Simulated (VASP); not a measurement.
# YVO4 (I4_1/amd) in VASP: electric field gradients with r2SCAN

Aim: the electric field gradients of YVO4 with r2SCAN.

All numbers are computed with VASP 6.6.1; they aren't measurements. Logs are shortened: lines on timing, memory, paths and dates and some standing lists are left out, and cuts for length are marked.

### 1 The cell of the first run

It takes space group I4_1/amd (No. 141, tetragonal). The conventional cell has a = 7.126 Å, b = 7.126 Å, c = 6.179 Å, α = 90.00°, β = 90.00°, γ = 90.00°. Within 3.1 Å of Y (site symmetry -4m2) lie 8 O at 2.29 to 2.40 Å and 2 V at 3.09 Å. Within 2.3 Å of V (site symmetry -4m2) lie 4 O at 1.71 Å. Within 2.3 Å of O (site symmetry m) lie 1 V at 1.71 Å and 1 Y at 2.29 Å.

### 2 Electric field gradients, r2SCAN

POSCAR

```
YVO4
1.0
   -3.5630000000      3.5630000000      3.0895000000
    3.5630000000     -3.5630000000      3.0895000000
    3.5630000000      3.5630000000     -3.0895000000
Y V O
2 2 8
Direct
    0.0000000000      0.0000000000      0.0000000000
    0.7500000000      0.2500000000      0.5000000000
    0.5000000000      0.5000000000      0.0000000000
    0.2500000000      0.7500000000      0.5000000000
    0.5104521757      0.3249942289      0.1854579468
    0.2395478243      0.9250057711      0.3145420532
    0.1395362822      0.3249942289      0.8145420532
    0.6104637178      0.9250057711      0.6854579468
    0.0749942289      0.7604521757      0.6854579468
    0.6750057711      0.4895478243      0.8145420532
    0.0749942289      0.3895362822      0.3145420532
    0.6750057711      0.8604637178      0.1854579468
```

INCAR.step1

```
SYSTEM = YVO4
PREC = Accurate ; ENCUT = 520
ISMEAR = -1 ; SIGMA = 0.02
LREAL = .False. ; LASPH = .True.
NELM = 100 ; NBANDS = 60
GGA = PE ; ALGO = Normal
EDIFF = 1E-4 ; LWAVE = .True.
LCHARG = .False.
```

INCAR.step2

```
SYSTEM = YVO4
PREC = Accurate ; ENCUT = 520
EDIFF = 1E-8 ; ISMEAR = -1
SIGMA = 0.02 ; LREAL = .False.
LASPH = .True. ; NELM = 100
ALGO = Normal ; ISIF = 2
LWAVE = .False. ; LCHARG = .False.
METAGGA = R2SCAN ; LMIXTAU = .True.
LEFG = .True. ; NBANDS = 60
ISTART = 1
```

KPOINTS

```
Automatic mesh
0
Gamma
  5 5 5
  0 0 0
```

Potentials or basis: VASP PAW PBE potentials, release 64 (Y_sv, V_sv, O).

Command:

```
$ cat potpaw_PBE.64/Y_sv/POTCAR potpaw_PBE.64/V_sv/POTCAR potpaw_PBE.64/O/POTCAR > POTCAR
$ cp INCAR.step1 INCAR
$ mpirun -np 1 vasp_std > vasp.out
$ cp INCAR.step2 INCAR
$ mpirun -np 1 vasp_std > vasp.out
```

OUTCAR:

```text
SYSTEM = YVO4
   PREC = Accurate
   ENCUT = 520
   EDIFF = 1E-8
   ISMEAR = -1
   LREAL = .False.
   LASPH = .True.
   NELM = 100
   ISIF = 2
   METAGGA = R2SCAN
   ISTART = 1

 ion  position               nearest neighbor table
   1  0.000  0.000  0.000-   6 2.29   9 2.29   8 2.29  11 2.29   5 2.40  10 2.40  12 2.40   7 2.40
                             3 3.09   3 3.09   2 3.88   2 3.88   2 3.88   2 3.88
   2  0.750  0.250  0.500-   5 2.29  10 2.29   7 2.29  12 2.29   9 2.40   6 2.40   8 2.40  11 2.40
                             4 3.09   4 3.09   1 3.88   1 3.88   1 3.88   1 3.88
   3  0.500  0.500  0.000-   7 1.71  12 1.71  10 1.71   5 1.71   1 3.09   1 3.09
   4  0.250  0.750  0.500-   8 1.71  11 1.71   9 1.71   6 1.71   2 3.09   2 3.09
   5  0.510  0.325  0.185-   3 1.71   2 2.29   1 2.40
   6  0.240  0.925  0.315-   4 1.71   1 2.29   2 2.40
   7  0.140  0.325  0.815-   3 1.71   2 2.29   1 2.40
   8  0.610  0.925  0.685-   4 1.71   1 2.29   2 2.40
   9  0.075  0.760  0.685-   4 1.71   1 2.29   2 2.40
  10  0.675  0.490  0.815-   3 1.71   2 2.29   1 2.40
  11  0.075  0.390  0.315-   4 1.71   1 2.29   2 2.40
  12  0.675  0.860  0.185-   3 1.71   2 2.29   1 2.40

  LATTYP: Found a body centered tetragonal cell.
 ALAT       =     7.1260000000
 C/A-ratio  =     0.8671063710

  Lattice vectors:

 A1 = (  -3.5630000000,   3.5630000000,   3.0895000000)
 A2 = (   3.5630000000,  -3.5630000000,   3.0895000000)
 A3 = (   3.5630000000,   3.5630000000,  -3.0895000000)

Analysis of symmetry for initial positions (statically):
=====================================================================
 Subroutine PRICEL returns:
 Original cell was already a primitive cell.

 Routine SETGRP: Setting up the symmetry group for a
 body centered tetragonal supercell.

 Subroutine GETGRP returns: Found 16 space group operations
 (whereof  8 operations were pure point group operations)
 out of a pool of 16 trial point group operations.

The static configuration has the point symmetry D_2d.
 The point group associated with its full space group is D_4h.

Analysis of symmetry for dynamics (positions and initial velocities):
=====================================================================
 Subroutine PRICEL returns:
 Original cell was already a primitive cell.

 Routine SETGRP: Setting up the symmetry group for a
 body centered tetragonal supercell.

 Subroutine GETGRP returns: Found 16 space group operations
 (whereof  8 operations were pure point group operations)
 out of a pool of 16 trial point group operations.

The dynamic configuration has the point symmetry D_2d.
 The point group associated with its full space group is D_4h.

 Subroutine INISYM returns: Found 16 space group operations
 (whereof  8 operations are pure point group operations),
 and found     1 'primitive' translations

----------------------------------------------------------------------------------------

                                     Primitive cell

  volume of cell :     156.8844

  direct lattice vectors                    reciprocal lattice vectors
    -3.563000000  3.563000000  3.089500000     0.000000000  0.140331182  0.161838485
     3.563000000 -3.563000000  3.089500000     0.140331182  0.000000000  0.161838485
     3.563000000  3.563000000 -3.089500000     0.140331182  0.140331182  0.000000000

  length of vectors
     5.910579350  5.910579350  5.910579350     0.214206759  0.214206759  0.198458260

  position of ions in fractional coordinates (direct lattice)
     0.000000000  0.000000000  0.000000000
     0.750000000  0.250000000  0.500000000
     0.500000000  0.500000000  0.000000000
     0.250000000  0.750000000  0.500000000
     0.510452176  0.324994229  0.185457947
     0.239547824  0.925005771  0.314542053
     0.139536282  0.324994229  0.814542053
     0.610463718  0.925005771  0.685457947
     0.074994229  0.760452176  0.685457947
     0.675005771  0.489547824  0.814542053
     0.074994229  0.389536282  0.314542053
     0.675005771  0.860463718  0.185457947

  ion indices of the primitive-cell ions
   primitive index   ion index
                 1           1
[... 101 lines left out ...]
   METAGGA = R2SCAN    functional components
   LHFCALC =     F    Hartree Fock is set to
   AEXX    =    0.0000 exact exchange contribution
   IVDW    =     0    specifies the selected vdW correction
   LEPSILON=     F    determine dielectric tensor
   LRPA    =     F    only Hartree local field effects (RPA)
 non-spin polarized calculation
  energy-cutoff  :      520.00
  volume of cell :      156.88
 maximum number of plane-waves:      4248
 NGX is ok and might be reduce to    48
   NGX = 21   NGY = 21   NGZ = 21

 number of electron      95.9999991 magnetization

 Free energy of the ion-electron system (eV)
  ---------------------------------------------------
  ext. energy  EPLUGINS =         0.00000000
  ---------------------------------------------------
  free energy    TOTEN  =      -156.21603317 eV

  energy without entropy =     -156.21603317  energy(sigma->0) =     -156.21603317

 E-fermi :   1.5755     XC(G=0): -10.9403

 val. band max:        1.0865533382   @ k =   0.0000   0.0000   0.0000
 cond. band min:       4.4283621487   @ k =   0.0000   0.0000   0.0000
 fundamental gap:      3.3418088104
 Fermi energy:         1.5755273446

 k-point     1 :       0.0000    0.0000    0.0000
  band No.  band energies     occupation
      1     -64.9500      2.00000
      2     -64.9495      2.00000
      3     -39.6390      2.00000
      4     -39.6112      2.00000
      5     -37.9212      2.00000
      6     -37.9207      2.00000
[... 1123 lines left out ...]
     59       8.9775      0.00000
     60       9.0580      0.00000

------------------------ aborting loop because EDIFF is reached ----------------------------------------

  FORCE on cell =-STRESS in cart. coord.  units (eV):
  Direction    XX          YY          ZZ          XY          YZ          ZX
  --------------------------------------------------------------------------------------
  -------------------------------------------------------------------------------------
  Total        1.5085117      1.5085117      6.0051561      0.0000000      0.0000000      0.0000000
  in kB       15.4056292     15.4056292     61.3274699      0.0000000      0.0000000      0.0000000
  external PRESSURE =      30.7129094 kB  Pullay stress =       0.0000000 kB

 VOLUME and BASIS-vectors are now :
 -----------------------------------------------------------------------------
  energy-cutoff  :      520.00
  volume of cell :      156.88
      direct lattice vectors                 reciprocal lattice vectors
    -3.563000000  3.563000000  3.089500000     0.000000000  0.140331182  0.161838485
     3.563000000 -3.563000000  3.089500000     0.140331182  0.000000000  0.161838485
     3.563000000  3.563000000 -3.089500000     0.140331182  0.140331182  0.000000000

 POSITION                                       TOTAL-FORCE (eV/Angst)
 -----------------------------------------------------------------------------------
      0.00000      0.00000      0.00000        -0.000000      0.000000      0.000000
      0.00000      3.56300      1.54475        -0.000000      0.000000      0.000000
      0.00000      0.00000      3.08950        -0.000000      0.000000      0.000000
      3.56300      0.00000      1.54475        -0.000000      0.000000      0.000000
      0.00000      1.32157      2.00814        -0.000000     -0.122366      0.079398
      3.56300     -1.32157      2.62611        -0.000000      0.122366     -0.079398
      3.56300      2.24143     -1.08136        -0.000000      0.122366      0.079398
      3.56300      1.32157      2.62611        -0.000000     -0.122366     -0.079398
      4.88457      0.00000      0.46339        -0.122366      0.000000      0.079398
      2.24143      3.56300      1.08136         0.122366      0.000000     -0.079398
      2.24143     -0.00000      0.46339         0.122366      0.000000      0.079398
      1.32157      0.00000      4.17086        -0.122366      0.000000     -0.079398
 -----------------------------------------------------------------------------------
    total drift:                                0.000000      0.000000     -0.000000

  FREE ENERGIE OF THE ION-ELECTRON SYSTEM (eV)
  ---------------------------------------------------
  free  energy   TOTEN  =      -156.2160331699 eV

  energy  without entropy=     -156.2160331699  energy(sigma->0) =     -156.21603317

 Electric field gradients (V/A^2)
---------------------------------------------------------------------
 ion       V_xx      V_yy      V_zz      V_xy      V_xz      V_yz
---------------------------------------------------------------------
   1     -18.663   -18.663    37.326    -0.000    -0.000    -0.000
   2     -18.663   -18.663    37.326    -0.000    -0.000    -0.000
   3      18.800    18.800   -37.600    -0.001    -0.001    -0.001
   4      18.800    18.800   -37.600    -0.001    -0.001    -0.001
   5     -15.307     5.802     9.505     0.002     0.002    -8.514
   6     -15.307     5.802     9.505     0.002     0.002    -8.514
   7     -15.306     5.802     9.504     0.001     0.001     8.518
   8     -15.306     5.802     9.504     0.001     0.001     8.518
   9       5.802   -15.307     9.505     0.002    -8.514     0.002
  10       5.802   -15.307     9.505     0.002    -8.514     0.002
  11       5.802   -15.306     9.504     0.001     8.518     0.001
  12       5.802   -15.306     9.504     0.001     8.518     0.001
---------------------------------------------------------------------

 Electric field gradients after diagonalization (V/A^2)
 (convention: |V_zz| > |V_xx| > |V_yy|)
----------------------------------------------------------------------
 ion       V_xx      V_yy      V_zz     asymmetry (V_yy - V_xx)/ V_zz
----------------------------------------------------------------------
   1     -18.663   -18.663    37.326       0.000
   2     -18.663   -18.663    37.326       0.000
   3      18.801    18.799   -37.600       0.000
   4      18.801    18.799   -37.600       0.000
   5     -15.307    -1.060    16.367       0.870
   6     -15.307    -1.060    16.367       0.870
   7     -15.306    -1.064    16.369       0.870
   8     -15.306    -1.064    16.369       0.870
   9     -15.307    -1.060    16.367       0.870
  10     -15.307    -1.060    16.367       0.870
  11     -15.306    -1.064    16.369       0.870
  12     -15.306    -1.064    16.369       0.870
----------------------------------------------------------------------

           NMR quadrupolar parameters

 Cq : quadrupolar parameter    Cq=e*Q*V_zz/h
 eta: asymmetry parameters     (V_yy - V_xx)/ V_zz
 Q  : nuclear electric quadrupole moment in mb (millibarn)
----------------------------------------------------------------------
 ion       Cq(MHz)       eta       Q (mb)
----------------------------------------------------------------------
   1       0.090       0.000       1.000
   2       0.090       0.000       1.000
   3      -0.091       0.000       1.000
   4      -0.091       0.000       1.000
   5       0.040       0.870       1.000
   6       0.040       0.870       1.000
   7       0.040       0.870       1.000
   8       0.040       0.870       1.000
   9       0.040       0.870       1.000
  10       0.040       0.870       1.000
  11       0.040       0.870       1.000
  12       0.040       0.870       1.000
----------------------------------------------------------------------
```

It took 18 min on 1 thread of AMD EPYC 7R13 (Zen 3), shared host; peak memory 0.43 GiB.

What came out:

```
Free energy                             : -156.2160 eV
Pressure                                : 3.1 GPa
Largest force                           : 0.146 eV/Å
Band gap on the k mesh                  : 3.34 eV
Largest electric field gradient by atom : Y +37.3; V -37.6; O +16.4 V/Å²
```

Forces in eV/Å, atoms in the order of the input:
```
Y    0.000  0.000  0.000
Y    0.000  0.000  0.000
V    0.000  0.000  0.000
V    0.000  0.000  0.000
O    0.000 -0.122  0.079
O    0.000  0.122 -0.079
O    0.000  0.122  0.079
O    0.000 -0.122 -0.079
O   -0.122  0.000  0.079
O    0.122  0.000 -0.079
O    0.122  0.000  0.079
O   -0.122  0.000 -0.079
```

Stress tensor (GPa, compression positive):
```
1.54 0.00 0.00
0.00 1.54 0.00
0.00 0.00 6.13
```

Electric field gradients, principal values (V/Å²):
```csv
atom,least,middle,greatest (by size)
1 Y,-18.663,-18.663,37.326
2 Y,-18.663,-18.663,37.326
3 V,18.799,18.801,-37.600
4 V,18.799,18.801,-37.600
5 O,-1.060,-15.307,16.367
6 O,-1.060,-15.307,16.367
7 O,-1.064,-15.306,16.369
8 O,-1.064,-15.306,16.369
9 O,-1.060,-15.307,16.367
10 O,-1.060,-15.307,16.367
11 O,-1.064,-15.306,16.369
12 O,-1.064,-15.306,16.369
```

Caveat: the cell stands under pressure; without QUAD_EFG the Cq values of the log hold for a quadrupole moment of 1 mb, not for the nuclei; the PAW data sets were made with another functional, which shifts forces and pressure a little.
